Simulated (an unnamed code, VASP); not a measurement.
# Cross-check of ZrZn between VASP and the unnamed code, part 2 of 2

One calculation is typed for both programs; each brings its own data sets. How far apart do they land? The cell is taken from a series of runs on this material, whose earlier steps may have relaxed, scaled, displaced or heated it; both programs get it as it stands.

VASP 6.6.1 and the unnamed code.

So far: The structure; the unnamed code: zone-centre phonons, PBEsol.

**3. VASP: zone-centre phonons, PBEsol**

Level of this step: PBEsol; plane waves and PAW (Zr_sv, Zn) (VASP).

The same cell, functional, mesh and smearing now go to VASP, with its own data sets.

Lines of VASP's logs that name or quote its potential files are left out.

INCAR

```
SYSTEM = ZrZn
PREC = Accurate
ENCUT = 500
EDIFF = 1E-08
NELM = 120
ISMEAR = 1
SIGMA = 0.2
LREAL = .FALSE.
ALGO = Normal
GGA = PS
NBANDS = 18
LASPH = .TRUE.
LORBIT = 11
LWAVE = .FALSE.
LCHARG = .FALSE.
ISIF = 2
IBRION = 8
GGA_COMPAT = .FALSE.
KPAR = 2
```

POSCAR

```
ZrZn
1.0
    3.2925263437      0.0000000000      0.0000000000
    0.0000000000      3.2925263437      0.0000000000
    0.0000000000      0.0000000000      3.2925263437
Zr Zn
1 1
Direct
    0.5000000000      0.5000000000      0.5000000000
    0.0000000000      0.0000000000      0.0000000000
```

KPOINTS

```
Automatic mesh
0
Gamma
12 12 12
0 0 0
```

The projector-augmented-wave data sets are Zr_sv and Zn (PBE family, release 64).

Started as:

```sh
$ mpirun -np 2 vasp_std
```

Numbers of over 12 decimals in the logs are rounded to 6 here.

The log of the run:

```text
[banner, memory and clock lines left out]
running    2 mpi-ranks, on    1 nodes
 distrk:  each k-point on    1 cores,    2 groups
 distr:  one band on    1 cores,    1 groups

 POSCAR found type information on POSCAR ZrZn
 POSCAR found :  2 types and       2 ions
|                                                                             |
|               ----> ADVICE to this user running VASP <----                  |
|                                                                             |
|     You enforced a specific xc type in the INCAR file but a different       |
|     [... a line on the potential file left out ...]
|     I HOPE YOU KNOW WHAT YOU ARE DOING!                                     |
|                                                                             |

 LDA part: xc-table for (Slater+PW92), standard interpolation
 POSCAR, INCAR and KPOINTS ok, starting setup
 FFT: planning ... GRIDC
 FFT: planning ... GRID_SOFT
 FFT: planning ... GRID
 WAVECAR not read
 entering main loop
       N       E                     dE             d eps       ncg     rms          rms(c)
DAV:   1     0.181879585721E+03    0.18188E+03   -0.12807E+04  3080   0.169E+03
DAV:   2     0.115060986460E+01   -0.18073E+03   -0.17643E+03  3200   0.375E+02
DAV:   3    -0.116647810980E+02   -0.12815E+02   -0.12653E+02  4912   0.933E+01
DAV:   4    -0.119869795358E+02   -0.32220E+00   -0.32126E+00  3702   0.110E+01
DAV:   5    -0.119940400426E+02   -0.70605E-02   -0.70586E-02  4148   0.145E+00    0.122E+01
DAV:   6    -0.113490471688E+02    0.64499E+00   -0.18130E+00  3778   0.213E+01    0.522E+00
DAV:   7    -0.112744610973E+02    0.74586E-01   -0.43895E-01  4220   0.650E+00    0.119E+00
DAV:   8    -0.112664870070E+02    0.79741E-02   -0.38730E-02  3562   0.293E+00    0.718E-01
DAV:   9    -0.112650191288E+02    0.14679E-02   -0.94835E-03  3662   0.101E+00    0.619E-02
DAV:  10    -0.112649269008E+02    0.92228E-04   -0.71631E-04  3618   0.241E-01    0.405E-02
DAV:  11    -0.112649336906E+02   -0.67898E-05   -0.29800E-05  4098   0.764E-02    0.753E-03
DAV:  12    -0.112649339007E+02   -0.21010E-06   -0.31718E-06  3846   0.259E-02    0.201E-03
DAV:  13    -0.112649339202E+02   -0.19472E-07   -0.17404E-07  3976   0.516E-03    0.253E-04
DAV:  14    -0.112649339299E+02   -0.97489E-08   -0.21057E-08  2968   0.129E-03
   1 F= -.11264934E+02 E0= -.11266729E+02  d E =0.538480E-02
 Linear response reoptimize wavefunctions to high precision
DAV:   1    -0.112649339105E+02    0.19452E-07   -0.22282E-09  2470   0.499E-04
DAV:   2    -0.112649339105E+02   -0.86402E-11   -0.13964E-10  1778   0.105E-04
 Linear response DOF=           2
 Linear response progress:
  Degree of freedom:   1/  2
       N       E                     dE             d eps       ncg     rms          rms(c)
RMM:   1    -0.714133462639E+00   -0.71413E+00    0.34799E+00  8157   0.134E+01
RMM:   2    -0.657830036297E+00    0.56303E-01   -0.23428E-01 12566   0.255E+00    0.186E-01
RMM:   3    -0.659925805383E+00   -0.20958E-02   -0.29061E-02 13470   0.709E-01    0.628E-02
RMM:   4    -0.661658571504E+00   -0.17328E-02   -0.49635E-03 15033   0.246E-01    0.306E-02
RMM:   5    -0.661987756864E+00   -0.32919E-03   -0.96528E-04 15762   0.980E-02    0.209E-02
RMM:   6    -0.661931906711E+00    0.55850E-04   -0.12950E-04 16027   0.409E-02    0.207E-03
RMM:   7    -0.661938534312E+00   -0.66276E-05   -0.35706E-05 16806   0.177E-02    0.121E-03
RMM:   8    -0.661940002674E+00   -0.14684E-05   -0.12676E-05 17085   0.899E-03    0.433E-04
RMM:   9    -0.661948369328E+00   -0.83667E-05   -0.69662E-06 17129   0.544E-03    0.276E-04
RMM:  10    -0.661947617921E+00    0.75141E-06   -0.39669E-06 16971   0.343E-03    0.128E-04
RMM:  11    -0.661947595323E+00    0.22598E-07   -0.26441E-06 17966   0.239E-03    0.171E-04
RMM:  12    -0.661947222918E+00    0.37241E-06   -0.18366E-06 17491   0.179E-03    0.138E-04
RMM:  13    -0.661947499834E+00   -0.27692E-06   -0.12864E-06 17458   0.141E-03    0.128E-04
RMM:  14    -0.661948036442E+00   -0.53661E-06   -0.93816E-07 17908   0.114E-03    0.142E-04
RMM:  15    -0.661948033700E+00    0.27413E-08   -0.68494E-07 17845   0.943E-04    0.150E-04
 first order change of Fermi-energy   0.51277E-03
 force on displaced ion       1 direction 1 :  -4.621  -0.000  -0.000
 Linear response progress:
  Degree of freedom:   2/  2
       N       E                     dE             d eps       ncg     rms          rms(c)
RMM:   1    -0.208736445571E+00   -0.20874E+00    0.89064E-03 10528   0.237E+00
RMM:   2    -0.208316767508E+00    0.41968E-03   -0.26759E-03 11986   0.349E-01    0.670E-02
RMM:   3    -0.208369832135E+00   -0.53065E-04   -0.27054E-04 13189   0.843E-02    0.395E-02
RMM:   4    -0.208501816114E+00   -0.13198E-03   -0.94140E-05 13584   0.572E-02    0.470E-03
RMM:   5    -0.208504401061E+00   -0.25849E-05   -0.22844E-05 15213   0.210E-02    0.199E-03
RMM:   6    -0.208506087967E+00   -0.16869E-05   -0.56727E-06 15988   0.920E-03    0.128E-03
RMM:   7    -0.208502861120E+00    0.32268E-05   -0.15852E-06 15475   0.481E-03    0.280E-04
RMM:   8    -0.208504913393E+00   -0.20523E-05   -0.43716E-07 15506   0.252E-03    0.215E-04
RMM:   9    -0.208504382658E+00    0.53073E-06    0.83893E-07 16263   0.141E-03    0.883E-05
RMM:  10    -0.208503968957E+00    0.41370E-06    0.10028E-06 16574   0.828E-04    0.323E-05
RMM:  11    -0.208503941198E+00    0.27759E-07    0.77469E-07 16852   0.504E-04    0.413E-05
RMM:  12    -0.208503955937E+00   -0.14739E-07    0.54583E-07 16872   0.328E-04    0.580E-05
RMM:  13    -0.208503909262E+00    0.46675E-07    0.36953E-07 16525   0.235E-04    0.430E-05
RMM:  14    -0.208503886241E+00    0.23021E-07    0.22556E-07 16763   0.175E-04    0.293E-05
RMM:  15    -0.208503872118E+00    0.14123E-07    0.14680E-07 16791   0.136E-04    0.220E-05
RMM:  16    -0.208503858349E+00    0.13768E-07    0.86131E-08 16408   0.114E-04    0.129E-05
RMM:  17    -0.208503841446E+00    0.16904E-07    0.72408E-08 16308   0.999E-05    0.377E-06
RMM:  18    -0.208503834816E+00    0.66293E-08    0.27111E-08 16338   0.880E-05    0.192E-07
 first order change of Fermi-energy  -0.17629E-03
 force on displaced ion       2 direction 1 :  -4.486   0.000  -0.000
 Linear response finished
```

OUTCAR, selected parts (step 3):

```text
ion  position               nearest neighbor table
   1  0.500  0.500  0.500-   2 2.85   2 2.85   2 2.85   2 2.85   2 2.85   2 2.85   2 2.85   2 2.85

  LATTYP: Found a simple cubic cell.
 ALAT       =     3.2925263437

 Subroutine GETGRP returns: Found 48 space group operations
 (whereof 48 operations were pure point group operations)

The static configuration has the point symmetry O_h .

 Found     84 irreducible k-points:

   k-points           NKPTS =     84   k-points in BZ     NKDIM =     84   number of bands    NBANDS=     18

   dimension x,y,z NGX =    24 NGY =   24 NGZ =   24
   dimension x,y,z NGXF=    48 NGYF=   48 NGZF=   48

   ENCUT  =  500.0 eV  36.75 Ry    6.06 a.u.   6.00  6.00  6.00*2*pi/ulx,y,z

   NELECT =      24.0000    total number of electrons

 k-points in reciprocal lattice and weights: Automatic mesh
   0.00000000  0.00000000  0.00000000       0.001
   0.08333333  0.00000000  0.00000000       0.003
   0.16666667  0.00000000  0.00000000       0.003
   0.25000000  0.00000000  0.00000000       0.003
   0.33333333  0.00000000  0.00000000       0.003
   0.41666667  0.00000000  0.00000000       0.003
   0.50000000  0.00000000  0.00000000       0.002
   0.08333333  0.08333333  0.00000000       0.007
   0.16666667  0.08333333  0.00000000       0.014
[...]
0.50000000  0.50000000  0.41666667       0.003
   0.50000000  0.50000000  0.50000000       0.001

 average (electrostatic) potential at core
       1 -76.3508       2 -32.1618

  Total        0.0512084      0.0512084      0.0512084      0.0000000     -0.0000000      0.0000000
  in kB        2.2986011      2.2986011      2.2986011      0.0000000     -0.0000000      0.0000000
  external PRESSURE =       2.2986011 kB  Pullay stress =       0.0000000 kB

  energy-cutoff  :      500.00
  volume of cell :       35.69
      direct lattice vectors                 reciprocal lattice vectors
     3.292526344  0.000000000  0.000000000     0.303718147  0.000000000  0.000000000
     0.000000000  3.292526344  0.000000000     0.000000000  0.303718147  0.000000000
     0.000000000  0.000000000  3.292526344     0.000000000  0.000000000  0.303718147

 POSITION                                       TOTAL-FORCE (eV/Angst)
 -----------------------------------------------------------------------------------
      1.64626      1.64626      1.64626         0.000000      0.000000      0.000000
      0.00000      0.00000      0.00000         0.000000      0.000000      0.000000
 -----------------------------------------------------------------------------------
    total drift:                                0.000000      0.000000     -0.000000

 Eigenvectors and eigenvalues of the dynamical matrix
 ----------------------------------------------------

   1 f  =    5.399103 THz    33.923562 2PiTHz  180.094678 cm-1    22.328884 meV
             X         Y         Z           dx          dy          dz
      1.646263  1.646263  1.646263    -0.651734   -0.000000    0.000000
      0.000000  0.000000  0.000000     0.758447    0.000000    0.000000

   2 f  =    5.399103 THz    33.923562 2PiTHz  180.094678 cm-1    22.328884 meV
             X         Y         Z           dx          dy          dz
      1.646263  1.646263  1.646263     0.000000   -0.651734   -0.000000
      0.000000  0.000000  0.000000    -0.000000    0.758447    0.000000

   3 f  =    5.399103 THz    33.923562 2PiTHz  180.094678 cm-1    22.328884 meV
             X         Y         Z           dx          dy          dz
      1.646263  1.646263  1.646263     0.000000   -0.000000   -0.651734
      0.000000  0.000000  0.000000    -0.000000   -0.000000    0.758447

   4 f/i=    0.039554 THz     0.248523 2PiTHz    1.319370 cm-1     0.163581 meV
             X         Y         Z           dx          dy          dz
      1.646263  1.646263  1.646263    -0.013753    0.039685    0.757284
      0.000000  0.000000  0.000000    -0.011818    0.034101    0.650734

   5 f/i=    0.039554 THz     0.248523 2PiTHz    1.319370 cm-1     0.163581 meV
             X         Y         Z           dx          dy          dz
      1.646263  1.646263  1.646263    -0.743107    0.150258   -0.021370
      0.000000  0.000000  0.000000    -0.638552    0.129117   -0.018363

   6 f/i=    0.039554 THz     0.248523 2PiTHz    1.319370 cm-1     0.163581 meV
             X         Y         Z           dx          dy          dz
      1.646263  1.646263  1.646263     0.151146    0.742355   -0.036158
      0.000000  0.000000  0.000000     0.129879    0.637905   -0.031070

 ELASTIC MODULI CONTR FROM IONIC RELAXATION (kBar)
 Direction    XX          YY          ZZ          XY          YZ          ZX
 --------------------------------------------------------------------------------
 XX           0.0000      0.0000      0.0000      0.0000      0.0000      0.0000
 YY           0.0000      0.0000      0.0000      0.0000      0.0000      0.0000
 ZZ           0.0000      0.0000      0.0000      0.0000      0.0000      0.0000
 XY           0.0000      0.0000      0.0000      0.0000      0.0000      0.0000
 YZ           0.0000      0.0000      0.0000      0.0000      0.0000      0.0000
 ZX           0.0000      0.0000      0.0000      0.0000      0.0000      0.0000
 --------------------------------------------------------------------------------
```

Energies printed during the response cycles are not total energies of the cell. The PAW data sets were made with PBE, which is usual practice but a small mismatch for other functionals.

**4. Comparison**

Known differences besides the potentials themselves: VASP's run holds the zone centre alone; the cutoff is 420 eV in the unnamed code and 500 eV in VASP; the unnamed code makes its cores anew for this functional, VASP keeps those of its PBE data sets. Total energies have different zeros and are not compared.

Both answers:

| quantity | unnamed code | VASP | difference |
| --- | --- | --- | --- |
| optical mode 1 to 3 (cm⁻¹) | 179.6 | 180.1 | -0.27 % |

Modes are paired by rising frequency, not by their patterns, so a pair may set unlike modes beside each other; they are those without the splitting of longitudinal modes.

**5. Outcome**

| Property | Result |
| --- | --- |
| r.m.s. difference of the optical zone-centre modes, each program's sorted by frequency (zone-centre phonons, PBEsol) | 0.48 cm⁻¹ |

What this shows: The r.m.s. difference of the optical zone-centre modes, each program's sorted by frequency is 0.48 cm⁻¹ (zone-centre phonons, PBEsol). Such differences can come from data sets, numerical settings and the points named under the comparisons, not from the functional's error against experiment.

[Lines on the potential files, build, host, timing and source positions are cut from VASP's logs without a mark.]

[Logs are printed without paths, hosts, clocks, repeated set-up lines and the standing remarks that a program may print on its own settings, such as how far it seeks lower states.]

[Hosts, paths, dates, database ids (printed as entryN), source tags and the programs' standing remarks are cut or masked in the printed files.]

[VASP runs that did not converge can be left out without a line of their own.]
